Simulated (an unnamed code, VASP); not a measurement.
# Te (Tellurium) in two plane-wave programs, part 2 of 2

Aim: how closely do two programs agree when they are given the same cell, functional and k mesh? Of the first pair: The structure shown is the start of the unnamed-code relaxation below; VASP solves that cell, so the two are compared at the walk's first step.

VASP 6.6.1 and the unnamed code.

So far: The starting structure; the unnamed code: relaxation, PBEsol; VASP: single point, PBEsol, start cell, pair 1.

## (3) VASP: single point, PBEsol, start cell, pair 1 (continued)

Level of this step: PBEsol; plane waves and PAW (Te) (VASP).

Numbers of over 12 decimals in the logs are rounded to 6 here.

From OUTCAR (step 3):

```text
ion  position               nearest neighbor table
   1  0.273  0.000  0.333-   2 2.87   3 2.87   2 3.43   2 3.43   3 3.43   3 3.43
   2  1.000  0.273  0.667-   1 2.87   3 2.87   1 3.43   1 3.43   3 3.43   3 3.43
   3  0.727  0.727  0.000-   2 2.87   1 2.87   1 3.43   1 3.43   2 3.43   2 3.43

  LATTYP: Found a hexagonal cell.
 ALAT       =     4.4316180000
 C/A-ratio  =     1.3300404051

 Subroutine GETGRP returns: Found  6 space group operations
 (whereof  2 operations were pure point group operations)

The static configuration has the point symmetry C_2 .
 The point group associated with its full space group is D_3 .

 Found     72 irreducible k-points:

   k-points           NKPTS =     72   k-points in BZ     NKDIM =     72   number of bands    NBANDS=     15

   dimension x,y,z NGX =    30 NGY =   30 NGZ =   40
   dimension x,y,z NGXF=    60 NGYF=   60 NGZF=   80

   ENCUT  =  400.0 eV  29.40 Ry    5.42 a.u.   7.23  7.23  9.61*2*pi/ulx,y,z

   NELECT =      18.0000    total number of electrons

 k-points in reciprocal lattice and weights: Automatic mesh
   0.00000000  0.00000000  0.00000000       0.002
   0.10000000 -0.00000000  0.00000000       0.010
   0.20000000 -0.00000000  0.00000000       0.010
   0.30000000  0.00000000  0.00000000       0.010
   0.40000000  0.00000000  0.00000000       0.010
   0.50000000  0.00000000  0.00000000       0.005
   0.10000000  0.10000000  0.00000000       0.010
   0.20000000  0.10000000  0.00000000       0.020
   0.30000000  0.10000000  0.00000000       0.020
[...]
0.40000000  0.20000000  0.50000000       0.010
   0.30000000  0.30000000  0.50000000       0.010

 average (electrostatic) potential at core
       1 -88.7201       2 -88.7201       3 -88.7201

 E-fermi :   6.1662

 k-point     1 :       0.0000    0.0000    0.0000
  band No.  band energies     occupation
    ...
      5       3.2791      2.00000
      6       3.2791      2.00000
      7       4.2778      2.00000
      8       4.2778      2.00000
      9       5.0698      2.00000
     10       7.0171      0.00000
     11       7.0171      0.00000
     12       7.5807      0.00000
     13      10.8934      0.00000
     14      10.8934      0.00000
    ...

 k-point     2 :       0.1000   -0.0000    0.0000
  band No.  band energies     occupation
    ...
      5       2.8761      2.00000
      6       3.0804      2.00000
      7       4.5492      2.00000
      8       4.8116      2.00000
      9       5.3076      2.00000
     10       6.7289      0.00000
     11       6.9487      0.00000
     12       7.4555      0.00000
     13      10.6595      0.00000
     14      10.8412      0.00000
    ...

 k-point     3 :       0.2000   -0.0000    0.0000
  band No.  band energies     occupation
    ...
      5       2.3256      2.00000
      6       2.7194      2.00000
      7       4.8334      2.00000
      8       5.0580      2.00000
      9       5.1556      2.00000
     10       6.8181      0.00000
     11       6.9576      0.00000
     12       7.4573      0.00000
     13       9.9574      0.00000
     14      10.9702      0.00000
    ...

  Total       -0.5021810     -0.5021808     -0.1565195     -0.0000000      0.0000000      0.0000000
  in kB       -8.0258028     -8.0257996     -2.5014786     -0.0000000      0.0000000      0.0000000
  external PRESSURE =      -6.1843603 kB  Pullay stress =       0.0000000 kB

  energy-cutoff  :      400.00
  volume of cell :      100.25
      direct lattice vectors                 reciprocal lattice vectors
     4.431618000  0.000000000  0.000000000     0.225651218  0.130279818  0.000000000
    -2.215809000  3.837893000  0.000000000     0.000000000  0.260559635  0.000000000
     0.000000000  0.000000000  5.894231000     0.000000000  0.000000000  0.169657416

 POSITION                                       TOTAL-FORCE (eV/Angst)
 -----------------------------------------------------------------------------------
      1.21136      0.00000      1.96474         0.092123      0.000000      0.000000
      3.82594      1.04907      3.92949        -0.046062      0.079781     -0.000000
      1.61013      2.78882      0.00000        -0.046062     -0.079781     -0.000000
 -----------------------------------------------------------------------------------
    total drift:                                0.000253      0.000071     -0.000006

  FREE ENERGIE OF THE ION-ELECTRON SYSTEM (eV)
  ---------------------------------------------------
  free  energy   TOTEN  =       -10.5608805865 eV

  energy  without entropy=      -10.5608805865  energy(sigma->0) =      -10.56088059

 total charge
# of ion       s       p       d       tot
------------------------------------------
    1        1.436   1.804   0.044   3.284
    2        1.436   1.804   0.044   3.284
    3        1.436   1.804   0.044   3.284
--------------------------------------------------
tot          4.307   5.413   0.132   9.852

[... 3 further parts left out ...]
```

The run ends at a pressure of -0.62 GPa, with forces up to 0.092 eV/Å.

## (4) Differences

Known differences besides the potentials themselves: fixed occupations in the unnamed code, narrow Gaussian smearing in VASP; the data sets hold 48 valence electrons in the unnamed code (on its PAW soft_1 files) and 18 in VASP; the cutoff is 420 eV in the unnamed code and 400 eV in VASP; the unnamed code makes its cores anew for this functional, VASP keeps those of its PBE data sets. Total energies have different zeros and are not compared.

Forces (eV/Å; atoms numbered as in POSCAR):

```csv
atom,"unnamed code x, y, z","VASP x, y, z"
Te1,"0.072, 0.000, 0.000","0.092, 0.000, 0.000"
Te2,"-0.036, 0.062, 0.000","-0.046, 0.080, 0.000"
Te3,"-0.036, -0.062, 0.000","-0.046, -0.080, 0.000"
```

The forces differ by 12 meV/Å r.m.s., which is 22.0 % of the r.m.s. force of 0.053 eV/Å (both taken over all components).

## (5) the unnamed code: relaxation, PBEsol

This run makes the geometry at which the two programs are then compared.

The structure compared here is the end of the unnamed-code relaxation.

This is the run of step 2 again, met here at its other cell.

## (6) VASP: single point, PBEsol, cell relaxed in part, pair 2

The same cell, functional and mesh now go to VASP, with its own data sets.

INCAR

```
SYSTEM = Te
PREC = Accurate
ENCUT = 500
EDIFF = 1E-06
NELM = 120
ISMEAR = 0
SIGMA = 0.01
LREAL = .FALSE.
ALGO = Normal
GGA = PS
NBANDS = 15
LORBIT = 11
LWAVE = .FALSE.
LCHARG = .FALSE.
ISIF = 2
LASPH = .TRUE.
GGA_COMPAT = .FALSE.
EFERMI = MIDGAP
```

POSCAR

```
Te
1.0
    4.4105830418      0.0000000000      0.0000000000
   -2.2052915209      3.8196769597      0.0000000000
    0.0000000000      0.0000000000      5.9505852633
Te
3
Direct
    0.2760869299      0.0000000000      0.3333333333
    0.0000000000      0.2760869299      0.6666666667
    0.7239130701      0.7239130701      0.0000000000
```

KPOINTS

```
Automatic mesh
0
Gamma
10 10 6
0 0 0
```

The projector-augmented-wave data sets are Te (PBE family, release 64).

Run with:

```bash
$ mpirun -np 1 vasp_std
```

Output:

```text
[banner, memory and clock lines left out]
running    1 mpi-ranks, on    1 nodes
[...]
[... a notice as in an earlier step ...]

 LDA part: xc-table for (Slater+PW92), standard interpolation
 POSCAR, INCAR and KPOINTS ok, starting setup
[...]
entering main loop
       N       E                     dE             d eps       ncg     rms          rms(c)
DAV:   1     0.710949769273E+02    0.71095E+02   -0.63609E+03  2160   0.929E+02
DAV:   2    -0.589093613574E+01   -0.76986E+02   -0.73071E+02  2883   0.139E+02
DAV:   3    -0.105118814531E+02   -0.46209E+01   -0.45976E+01  2517   0.386E+01
DAV:   4    -0.105937515492E+02   -0.81870E-01   -0.81859E-01  3209   0.601E+00
[...]
DAV:  10    -0.105648074904E+02   -0.16665E-05   -0.15979E-05  3035   0.255E-02    0.929E-03
DAV:  11    -0.105648058366E+02    0.16538E-05   -0.45140E-06  2692   0.125E-02    0.327E-03
DAV:  12    -0.105648059606E+02   -0.12394E-06   -0.35422E-07  1563   0.374E-03
   1 F= -.10564806E+02 E0= -.10564806E+02  d E =0.000000E+00
```

OUTCAR, selected parts (step 6):

```text
  Total       -0.6888015     -0.6888015     -0.6592214      0.0000000      0.0000000      0.0000000
  in kB      -11.0083536    -11.0083536    -10.5356064      0.0000000      0.0000000      0.0000000
  external PRESSURE =     -10.8507712 kB  Pullay stress =       0.0000000 kB

 POSITION                                       TOTAL-FORCE (eV/Angst)
 -----------------------------------------------------------------------------------
      1.21770      0.00000      1.98353         0.017965     -0.000000      0.000000
     -0.60885      1.05456      3.96706        -0.008983      0.015558     -0.000000
      1.59644      2.76511      0.00000        -0.008983     -0.015558      0.000000
 -----------------------------------------------------------------------------------
    total drift:                                0.000000      0.000000     -0.000000

  FREE ENERGIE OF THE ION-ELECTRON SYSTEM (eV)
  ---------------------------------------------------
  free  energy   TOTEN  =       -10.5648059606 eV

  energy  without entropy=      -10.5648059606  energy(sigma->0) =      -10.56480596

[... 1 part as in an earlier step ...]

[... 2 further parts left out ...]
[key lines of the parts left out:]
E-fermi :   6.1422
```

The run ends at a pressure of -1.09 GPa, with forces up to 0.018 eV/Å.

## (7) Side by side

What differs besides the data sets and the points named for the pairs above, as far as they apply: the data sets hold 48 valence electrons in the unnamed code (on its PAW soft_1 files) and 18 in VASP; the cutoff is 420 eV in the unnamed code and 500 eV in VASP; the unnamed code's pressure holds a Pulay correction, VASP's none. Total energies have different zeros and are not compared.

Both answers:

```csv
quantity,unnamed code,VASP,difference
pressure (GPa),-1.14,-1.09,-0.06
gap on the k mesh (eV),0.465,0.462,+0.003
```

The largest component of a force difference here is 17 meV/Å. A gap on the mesh is an upper bound, since the band edges may lie between its points.

## (8) Summary of results

| Item | Value |
| --- | --- |
| r.m.s. force difference (single point, PBEsol, start cell, pair 1) | 12 meV/Å |
| difference in gap on the k mesh (single point, PBEsol, cell relaxed in part, pair 2) | 0.0031 eV |
| r.m.s. force difference (single point, PBEsol, cell relaxed in part, pair 2) | 10 meV/Å |

The r.m.s. force difference is 12 meV/Å (single point, PBEsol, start cell, pair 1), at about the 12 meV/Å picked in this series as the mark of a large difference. The data sets hold unlike numbers of valence electrons (48 in the unnamed code and 18 in VASP), so part of the differences may come from the potentials. How closely two codes agree says nothing of how well the functional describes the real material.

[Lines on the potential files, build, host, timing and source positions are cut from VASP's logs without a mark.]

[Logs are printed without paths, hosts, clocks, repeated set-up lines and the standing remarks that a program may print on its own settings, such as how far it seeks lower states.]

[Hosts, paths, dates, database ids (printed as entryN), source tags and the programs' standing remarks are cut or masked in the printed files.]

[VASP runs that did not converge can be left out without a line of their own.]
